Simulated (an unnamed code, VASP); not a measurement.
# C (Graphite): VASP beside the unnamed code, part 2 of 2

One calculation is typed for both programs; each brings its own data sets. How far apart do they land? The cell is taken from a series of runs on this material, whose earlier steps may have relaxed, scaled, displaced or heated it; both programs get it as it stands.

VASP 6.6.1 and the unnamed code.

So far: The structure; the unnamed code: zone-centre phonons, PBEsol.

## (3) VASP: zone-centre phonons, PBEsol

Level of this step: PBEsol; plane waves and PAW (C) (VASP).

The same cell, functional, mesh and smearing now go to VASP, with its own data sets.

Lines of VASP's logs that name or quote its potential files are left out.

Input file INCAR:

```
SYSTEM = C
PREC = Accurate
ENCUT = 600
EDIFF = 1E-08
NELM = 120
ISMEAR = 1
SIGMA = 0.2
LREAL = .FALSE.
ALGO = Normal
GGA = PS
NBANDS = 14
LORBIT = 11
LWAVE = .FALSE.
LCHARG = .FALSE.
ISIF = 2
IBRION = 8
LASPH = .TRUE.
GGA_COMPAT = .FALSE.
KPAR = 2
```

Input file POSCAR:

```
C
1.0
    2.4588630387      0.0000000000      0.0000000000
   -1.2294315193      2.1294378559      0.0000000000
    0.0000000000      0.0000000000      7.2778008114
C
4
Direct
    0.0000000000      0.0000000000      0.7500000000
    0.0000000000      0.0000000000      0.2500000000
    0.3333333333      0.6666666667      0.7500000000
    0.6666666667      0.3333333333      0.2500000000
```

Input file KPOINTS:

```
Automatic mesh
0
Gamma
24 24 8
0 0 0
```

PAW data sets: C (PBE family, release 64).

Run with:

```bash
$ mpirun -np 2 vasp_std
```

Numbers of over 12 decimals in the logs are rounded to 6 here.

Log:

```text
[banner, memory and clock lines left out]
running    2 mpi-ranks, on    1 nodes
 distrk:  each k-point on    1 cores,    2 groups
 distr:  one band on    1 cores,    1 groups

 POSCAR found type information on POSCAR C
 POSCAR found :  1 types and       4 ions
|                                                                             |
|               ----> ADVICE to this user running VASP <----                  |
|                                                                             |
|     You enforced a specific xc type in the INCAR file but a different       |
|     [... a line on the potential file left out ...]
|     I HOPE YOU KNOW WHAT YOU ARE DOING!                                     |
|                                                                             |

 LDA part: xc-table for (Slater+PW92), standard interpolation
 POSCAR, INCAR and KPOINTS ok, starting setup
 FFT: planning ... GRIDC
 FFT: planning ... GRID_SOFT
 FFT: planning ... GRID
 WAVECAR not read
 entering main loop
       N       E                     dE             d eps       ncg     rms          rms(c)
DAV:   1     0.500944800929E+02    0.50094E+02   -0.87083E+03  8556   0.117E+03
DAV:   2    -0.369561549321E+02   -0.87051E+02   -0.78795E+02 11950   0.220E+02
DAV:   3    -0.409827586222E+02   -0.40266E+01   -0.39917E+01 11054   0.459E+01
DAV:   4    -0.410285644439E+02   -0.45806E-01   -0.45762E-01 10714   0.574E+00
DAV:   5    -0.410295264984E+02   -0.96205E-03   -0.96163E-03 11154   0.797E-01    0.905E+00
DAV:   6    -0.391800924733E+02    0.18494E+01   -0.14389E+00  9650   0.796E+00    0.524E+00
DAV:   7    -0.385832390182E+02    0.59685E+00   -0.17061E+00  9518   0.880E+00    0.135E+00
DAV:   8    -0.385899683333E+02   -0.67293E-02   -0.64834E-02  9452   0.170E+00    0.243E-01
DAV:   9    -0.385890487320E+02    0.91960E-03   -0.19642E-03 11186   0.321E-01    0.979E-02
DAV:  10    -0.385893081589E+02   -0.25943E-03   -0.69466E-04  9338   0.173E-01    0.604E-02
DAV:  11    -0.385893109952E+02   -0.28363E-05   -0.23352E-05 10496   0.362E-02    0.638E-03
DAV:  12    -0.385893126791E+02   -0.16840E-05   -0.15927E-06  9908   0.897E-03    0.427E-03
DAV:  13    -0.385893127447E+02   -0.65578E-07   -0.35022E-07 10130   0.469E-03    0.424E-04
DAV:  14    -0.385893126906E+02    0.54139E-07   -0.19190E-08 10410   0.100E-03    0.515E-04
DAV:  15    -0.385893127012E+02   -0.10606E-07   -0.12181E-09  6850   0.267E-04    0.102E-04
DAV:  16    -0.385893127038E+02   -0.26150E-08   -0.19424E-10  5614   0.124E-04
   1 F= -.38589313E+02 E0= -.38589203E+02  d E =-.330320E-03
 Linear response reoptimize wavefunctions to high precision
DAV:   1    -0.385893127034E+02    0.36721E-09   -0.23333E-11  6202   0.408E-05
DAV:   2    -0.385893127034E+02   -0.38654E-11   -0.49008E-12  5410   0.176E-05
 Linear response DOF=           4
 Linear response progress:
  Degree of freedom:   1/  4
       N       E                     dE             d eps       ncg     rms          rms(c)
RMM:   1    -0.131221416303E+00   -0.13122E+00   -0.65590E-04 93613   0.232E+00
RMM:   2    -0.117653663386E+00    0.13568E-01    0.10487E-03 67141   0.510E-01    0.235E-01
RMM:   3    -0.117931512113E+00   -0.27785E-03    0.17098E-03 65852   0.181E-01    0.127E-01
RMM:   4    -0.118927695799E+00   -0.99618E-03    0.14826E-03 62688   0.179E-01    0.139E-02
RMM:   5    -0.119094815211E+00   -0.16712E-03   -0.15954E-04 72210   0.247E-02    0.175E-03
RMM:   6    -0.119083078339E+00    0.11737E-04    0.62398E-06 73509   0.309E-03    0.690E-04
RMM:   7    -0.119075414695E+00    0.76636E-05    0.40292E-05 72768   0.918E-04    0.173E-04
RMM:   8    -0.119076987720E+00   -0.15730E-05    0.15769E-05 74683   0.344E-04    0.265E-05
RMM:   9    -0.119077552247E+00   -0.56453E-06    0.82271E-06 77027   0.134E-04    0.583E-06
RMM:  10    -0.119077502401E+00    0.49846E-07    0.48164E-06 78007   0.805E-05    0.373E-06
RMM:  11    -0.119077457167E+00    0.45234E-07    0.46723E-06 75213   0.713E-05    0.597E-07
RMM:  12    -0.119077455384E+00    0.17832E-08    0.46872E-06 64829   0.667E-05    0.141E-07
RMM:  13    -0.119077454567E+00    0.81770E-09    0.46902E-06 43575   0.656E-05    0.121E-07
RMM:  14    -0.119077453175E+00    0.13917E-08    0.46037E-06 39489   0.654E-05    0.664E-08
 first order change of Fermi-energy  -0.21311E-03
 force on displaced ion       1 direction 1 : -55.015  -0.121   0.000
 Linear response progress:
  Degree of freedom:   2/  4
       N       E                     dE             d eps       ncg     rms          rms(c)
RMM:   1    -0.139123545222E+00   -0.13912E+00    0.61784E-02 22792   0.204E+00
RMM:   2    -0.139598873766E+00   -0.47533E-03   -0.17322E-03 19548   0.285E-01    0.186E-01
RMM:   3    -0.139401435358E+00    0.19744E-03   -0.53718E-04 18272   0.147E-01    0.963E-02
RMM:   4    -0.139600985285E+00   -0.19955E-03   -0.24960E-04 19378   0.101E-01    0.217E-02
RMM:   5    -0.139473328754E+00    0.12766E-03   -0.13929E-05 20971   0.225E-02    0.254E-03
RMM:   6    -0.139467172861E+00    0.61559E-05   -0.66601E-07 22263   0.406E-03    0.865E-04
RMM:   7    -0.139456412469E+00    0.10760E-04   -0.63246E-08 20236   0.154E-03    0.226E-04
RMM:   8    -0.139456418581E+00   -0.61121E-08   -0.29806E-08 22552   0.539E-04    0.649E-05
 first order change of Fermi-energy   0.79417E-04
 force on displaced ion       1 direction 3 :   0.000  -0.000 -16.782
 Linear response progress:
  Degree of freedom:   3/  4
       N       E                     dE             d eps       ncg     rms          rms(c)
RMM:   1    -0.131480494253E+00   -0.13148E+00   -0.30647E-03 93636   0.232E+00
RMM:   2    -0.118754194107E+00    0.12726E-01   -0.96456E-03 67142   0.509E-01    0.235E-01
RMM:   3    -0.118493390384E+00    0.26080E-03   -0.36228E-03 65826   0.182E-01    0.127E-01
RMM:   4    -0.119437566008E+00   -0.94418E-03   -0.33032E-03 62437   0.179E-01    0.139E-02
RMM:   5    -0.119097875427E+00    0.33969E-03    0.12674E-04 72206   0.249E-02    0.176E-03
RMM:   6    -0.119114202416E+00   -0.16327E-04    0.13364E-05 73281   0.311E-03    0.689E-04
RMM:   7    -0.119109126711E+00    0.50757E-05    0.24499E-05 72618   0.920E-04    0.173E-04
RMM:   8    -0.119110785122E+00   -0.16584E-05   -0.75910E-07 74646   0.343E-04    0.262E-05
RMM:   9    -0.119109767906E+00    0.10172E-05    0.50472E-06 76808   0.133E-04    0.640E-06
RMM:  10    -0.119109957080E+00   -0.18917E-06   -0.98095E-07 77812   0.796E-05    0.375E-06
RMM:  11    -0.119109903513E+00    0.53567E-07   -0.65473E-07 75194   0.707E-05    0.584E-07
RMM:  12    -0.119109917764E+00   -0.14251E-07   -0.10151E-06 62265   0.653E-05    0.177E-07
RMM:  13    -0.119109923345E+00   -0.55808E-08   -0.11612E-06 43953   0.643E-05    0.114E-07
RMM:  14    -0.119109922698E+00    0.64765E-09   -0.12718E-06 40348   0.641E-05    0.371E-08
 first order change of Fermi-energy   0.20265E-03
 force on displaced ion       3 direction 1 : -54.983  -0.123   0.000
 Linear response progress:
  Degree of freedom:   4/  4
       N       E                     dE             d eps       ncg     rms          rms(c)
RMM:   1    -0.139343302829E+00   -0.13934E+00    0.61296E-02 22923   0.204E+00
RMM:   2    -0.139815587770E+00   -0.47228E-03   -0.16562E-03 19469   0.283E-01    0.185E-01
RMM:   3    -0.139621217051E+00    0.19437E-03   -0.53563E-04 18097   0.148E-01    0.958E-02
RMM:   4    -0.139824913419E+00   -0.20370E-03   -0.24790E-04 19200   0.101E-01    0.216E-02
RMM:   5    -0.139698563019E+00    0.12635E-03   -0.14520E-05 20967   0.225E-02    0.256E-03
RMM:   6    -0.139693343482E+00    0.52195E-05   -0.42214E-07 22308   0.421E-03    0.886E-04
RMM:   7    -0.139682138304E+00    0.11205E-04   -0.17301E-07 20217   0.163E-03    0.227E-04
RMM:   8    -0.139682075236E+00    0.63067E-07   -0.12215E-07 22611   0.573E-04    0.646E-05
RMM:   9    -0.139682398541E+00   -0.32330E-06   -0.13890E-07 22595   0.241E-04    0.150E-05
RMM:  10    -0.139682505944E+00   -0.10740E-06   -0.17336E-07 23405   0.131E-04    0.508E-06
RMM:  11    -0.139682517817E+00   -0.11873E-07   -0.12322E-07 23207   0.975E-05    0.680E-07
RMM:  12    -0.139682520856E+00   -0.30391E-08   -0.11539E-07 21395   0.895E-05    0.305E-07
RMM:  13    -0.139682520767E+00    0.88416E-10   -0.11664E-07 15287   0.878E-05    0.495E-08
 first order change of Fermi-energy   0.75558E-04
 force on displaced ion       3 direction 3 :   0.000  -0.000 -16.830
 Linear response finished
```

OUTCAR, selected parts (step 3):

```text
ion  position               nearest neighbor table
   1  0.000  0.000  0.750-   3 1.42   3 1.42   3 1.42
   2  0.000  0.000  0.250-   4 1.42   4 1.42   4 1.42
   3  0.333  0.667  0.750-   1 1.42   1 1.42   1 1.42
   4  0.667  0.333  0.250-   2 1.42   2 1.42   2 1.42

  LATTYP: Found a hexagonal cell.
 ALAT       =     2.4588630387
 C/A-ratio  =     2.9598235838

 Subroutine GETGRP returns: Found 24 space group operations
 (whereof 12 operations were pure point group operations)

The static configuration has the point symmetry D_3d.
 The point group associated with its full space group is D_6h.

 Found    305 irreducible k-points:

   k-points           NKPTS =    305   k-points in BZ     NKDIM =    305   number of bands    NBANDS=     14

   dimension x,y,z NGX =    20 NGY =   20 NGZ =   60
   dimension x,y,z NGXF=    40 NGYF=   40 NGZF=  120

   ENCUT  =  600.0 eV  44.10 Ry    6.64 a.u.   4.91  4.91 14.54*2*pi/ulx,y,z

   NELECT =      16.0000    total number of electrons

 k-points in reciprocal lattice and weights: Automatic mesh
   0.00000000  0.00000000  0.00000000       0.000
   0.04166667  0.00000000  0.00000000       0.001
   0.08333333 -0.00000000  0.00000000       0.001
   0.12500000 -0.00000000  0.00000000       0.001
   0.16666667 -0.00000000  0.00000000       0.001
   0.20833333 -0.00000000  0.00000000       0.001
   0.25000000 -0.00000000  0.00000000       0.001
   0.29166667 -0.00000000  0.00000000       0.001
   0.33333333 -0.00000000  0.00000000       0.001
[...]
0.33333333  0.29166667  0.50000000       0.003
   0.33333333  0.33333333  0.50000000       0.000

 average (electrostatic) potential at core
       1 -51.5153       2 -51.5153       3 -51.5019       4 -51.5019

  Total        0.1204729      0.1204729     -0.0680283      0.0000000      0.0000000      0.0000000
  in kB        5.0652447      5.0652447     -2.8602268      0.0000000      0.0000000      0.0000000
  external PRESSURE =       2.4234209 kB  Pullay stress =       0.0000000 kB

  energy-cutoff  :      600.00
  volume of cell :       38.11
      direct lattice vectors                 reciprocal lattice vectors
     2.458863039  0.000000000  0.000000000     0.406692030  0.234803753  0.000000000
    -1.229431519  2.129437856  0.000000000     0.000000000  0.469607506  0.000000000
     0.000000000  0.000000000  7.277800811     0.000000000  0.000000000  0.137404145

 POSITION                                       TOTAL-FORCE (eV/Angst)
 -----------------------------------------------------------------------------------
      0.00000      0.00000      5.45835         0.000000     -0.000000      0.000000
      0.00000      0.00000      1.81945        -0.000000     -0.000000      0.000000
     -0.00000      1.41963      5.45835        -0.000000     -0.000000      0.000000
      1.22943      0.70981      1.81945         0.000000      0.000000     -0.000000
 -----------------------------------------------------------------------------------
    total drift:                                0.000000     -0.000000     -0.000000

 Eigenvectors and eigenvalues of the dynamical matrix
 ----------------------------------------------------

   1 f  =   47.322461 THz   297.335793 2PiTHz 1578.507395 cm-1   195.709886 meV
             X         Y         Z           dx          dy          dz
      0.000000  0.000000  5.458351    -0.451758   -0.214444   -0.000000
      0.000000  0.000000  1.819450    -0.451758   -0.214444    0.000000
     -0.000000  1.419625  5.458351     0.451629    0.214382    0.000000
      1.229432  0.709813  1.819450     0.451629    0.214382   -0.000000

   2 f  =   47.322461 THz   297.335793 2PiTHz 1578.507395 cm-1   195.709886 meV
             X         Y         Z           dx          dy          dz
      0.000000  0.000000  5.458351    -0.214444    0.451758   -0.000000
      0.000000  0.000000  1.819450    -0.214444    0.451758    0.000000
     -0.000000  1.419625  5.458351     0.214382   -0.451629   -0.000000
      1.229432  0.709813  1.819450     0.214382   -0.451629   -0.000000

   3 f  =   47.291768 THz   297.142940 2PiTHz 1577.483568 cm-1   195.582947 meV
             X         Y         Z           dx          dy          dz
      0.000000  0.000000  5.458351    -0.451757   -0.214443    0.000000
      0.000000  0.000000  1.819450     0.451757    0.214443   -0.000000
     -0.000000  1.419625  5.458351     0.451630    0.214383   -0.000000
      1.229432  0.709813  1.819450    -0.451630   -0.214383    0.000000

   4 f  =   47.291768 THz   297.142939 2PiTHz 1577.483568 cm-1   195.582947 meV
             X         Y         Z           dx          dy          dz
      0.000000  0.000000  5.458351    -0.214443    0.451757    0.000000
      0.000000  0.000000  1.819450     0.214443   -0.451757    0.000000
     -0.000000  1.419625  5.458351     0.214383   -0.451630    0.000000
      1.229432  0.709813  1.819450    -0.214383    0.451630    0.000000

   5 f  =   26.152667 THz   164.322053 2PiTHz  872.359071 cm-1   108.158691 meV
             X         Y         Z           dx          dy          dz
      0.000000  0.000000  5.458351    -0.000000   -0.000000   -0.500014
      0.000000  0.000000  1.819450     0.000000    0.000000   -0.500014
     -0.000000  1.419625  5.458351     0.000000    0.000000    0.499986
      1.229432  0.709813  1.819450     0.000000    0.000000    0.499986

   6 f  =   26.099673 THz   163.989081 2PiTHz  870.591378 cm-1   107.939525 meV
             X         Y         Z           dx          dy          dz
      0.000000  0.000000  5.458351    -0.000000    0.000000   -0.499273
      0.000000  0.000000  1.819450     0.000000   -0.000000    0.499273
     -0.000000  1.419625  5.458351    -0.000000    0.000000    0.500726
      1.229432  0.709813  1.819450     0.000000   -0.000000   -0.500726

   7 f  =    1.645615 THz    10.339703 2PiTHz   54.891803 cm-1     6.805713 meV
             X         Y         Z           dx          dy          dz
      0.000000  0.000000  5.458351    -0.000000    0.000000   -0.500726
      0.000000  0.000000  1.819450     0.000000   -0.000000    0.500726
     -0.000000  1.419625  5.458351    -0.000000    0.000000   -0.499273
      1.229432  0.709813  1.819450     0.000000   -0.000000    0.499273

   8 f  =    0.747498 THz     4.696668 2PiTHz   24.933848 cm-1     3.091402 meV
             X         Y         Z           dx          dy          dz
      0.000000  0.000000  5.458351     0.451853    0.213912    0.000000
      0.000000  0.000000  1.819450    -0.451853   -0.213912    0.000000
     -0.000000  1.419625  5.458351     0.451981    0.213972    0.000000
      1.229432  0.709813  1.819450    -0.451981   -0.213972    0.000000

   9 f  =    0.747498 THz     4.696668 2PiTHz   24.933848 cm-1     3.091402 meV
             X         Y         Z           dx          dy          dz
      0.000000  0.000000  5.458351    -0.213912    0.451853   -0.000000
      0.000000  0.000000  1.819450     0.213912   -0.451853   -0.000000
     -0.000000  1.419625  5.458351    -0.213972    0.451981   -0.000000
      1.229432  0.709813  1.819450     0.213972   -0.451981   -0.000000

  10 f/i=    0.000718 THz     0.004509 2PiTHz    0.023937 cm-1     0.002968 meV
             X         Y         Z           dx          dy          dz
      0.000000  0.000000  5.458351    -0.000000   -0.000000    0.499986
      0.000000  0.000000  1.819450    -0.000000   -0.000000    0.499986
     -0.000000  1.419625  5.458351    -0.000000   -0.000000    0.500014
      1.229432  0.709813  1.819450    -0.000000   -0.000000    0.500014

  11 f/i=    0.006779 THz     0.042591 2PiTHz    0.226110 cm-1     0.028034 meV
             X         Y         Z           dx          dy          dz
      0.000000  0.000000  5.458351     0.495179    0.068748    0.000000
      0.000000  0.000000  1.819450     0.495179    0.068748    0.000000
     -0.000000  1.419625  5.458351     0.495321    0.068768    0.000000
      1.229432  0.709813  1.819450     0.495321    0.068768    0.000000

  12 f/i=    0.006779 THz     0.042591 2PiTHz    0.226110 cm-1     0.028034 meV
             X         Y         Z           dx          dy          dz
      0.000000  0.000000  5.458351    -0.068748    0.495179   -0.000000
      0.000000  0.000000  1.819450    -0.068748    0.495179   -0.000000
     -0.000000  1.419625  5.458351    -0.068768    0.495321   -0.000000
      1.229432  0.709813  1.819450    -0.068768    0.495321   -0.000000

 ELASTIC MODULI CONTR FROM IONIC RELAXATION (kBar)
 Direction    XX          YY          ZZ          XY          YZ          ZX
 --------------------------------------------------------------------------------
 XX        -230.9993    230.9993     -0.0000     -0.0000      0.0000     -0.0000
 YY         230.9993   -230.9993      0.0000     -0.0000      0.0000      0.0000
 ZZ          -0.0000      0.0000     -0.0000      0.0000      0.0000      0.0000
 XY          -0.0000     -0.0000      0.0000   -230.9993      0.0000      0.0000
 YZ           0.0000      0.0000      0.0000      0.0000      0.0000      0.0000
 ZX          -0.0000      0.0000      0.0000      0.0000      0.0000     -0.0000
 --------------------------------------------------------------------------------
```

## (4) Comparison

Known differences besides the potentials themselves: the cutoff is 340 eV in the unnamed code and 600 eV in VASP; the unnamed code makes its cores anew for this functional, VASP keeps those of its PBE data sets; the unnamed code's log warns that its cutoff lies below the recommended one. Total energies have different zeros and are not compared.

Compared:

| quantity | unnamed code | VASP | difference |
| --- | --- | --- | --- |
| optical mode 1 to 2 (cm⁻¹) | 25.5 | 24.9 | +0.5 |
| optical mode 3 (cm⁻¹) | 48.8 | 54.9 | -6.1 |
| optical mode 4 (cm⁻¹) | 870.1 | 870.6 | -0.06 % |
| optical mode 5 (cm⁻¹) | 871.6 | 872.4 | -0.09 % |
| optical mode 6 to 7 (cm⁻¹) | 1581.5 | 1577.5 | +0.25 % |
| optical mode 8 to 9 (cm⁻¹) | 1582.9 | 1578.5 | +0.28 % |

Modes are paired by rising frequency, not by their patterns, so a pair may set unlike modes beside each other; they are those without the splitting of longitudinal modes.

## (5) Results

```
r.m.s. difference of the optical zone-centre modes, each program's sorted by frequency (zone-centre phonons, PBEsol) : 3.5 cm⁻¹
```

**Reading.** The r.m.s. difference of the optical zone-centre modes, each program's sorted by frequency is 3.5 cm⁻¹ (zone-centre phonons, PBEsol). Such differences can come from data sets, numerical settings and the points named under the comparisons, not from the functional's error against experiment.

[Lines on the potential files, build, host, timing and source positions are cut from VASP's logs without a mark.]

[Logs are printed without paths, hosts, clocks, repeated set-up lines and the standing remarks that a program may print on its own settings, such as how far it seeks lower states.]

[Hosts, paths, dates, database ids (printed as entryN), source tags and the programs' standing remarks are cut or masked in the printed files.]

[VASP runs that did not converge can be left out without a line of their own.]
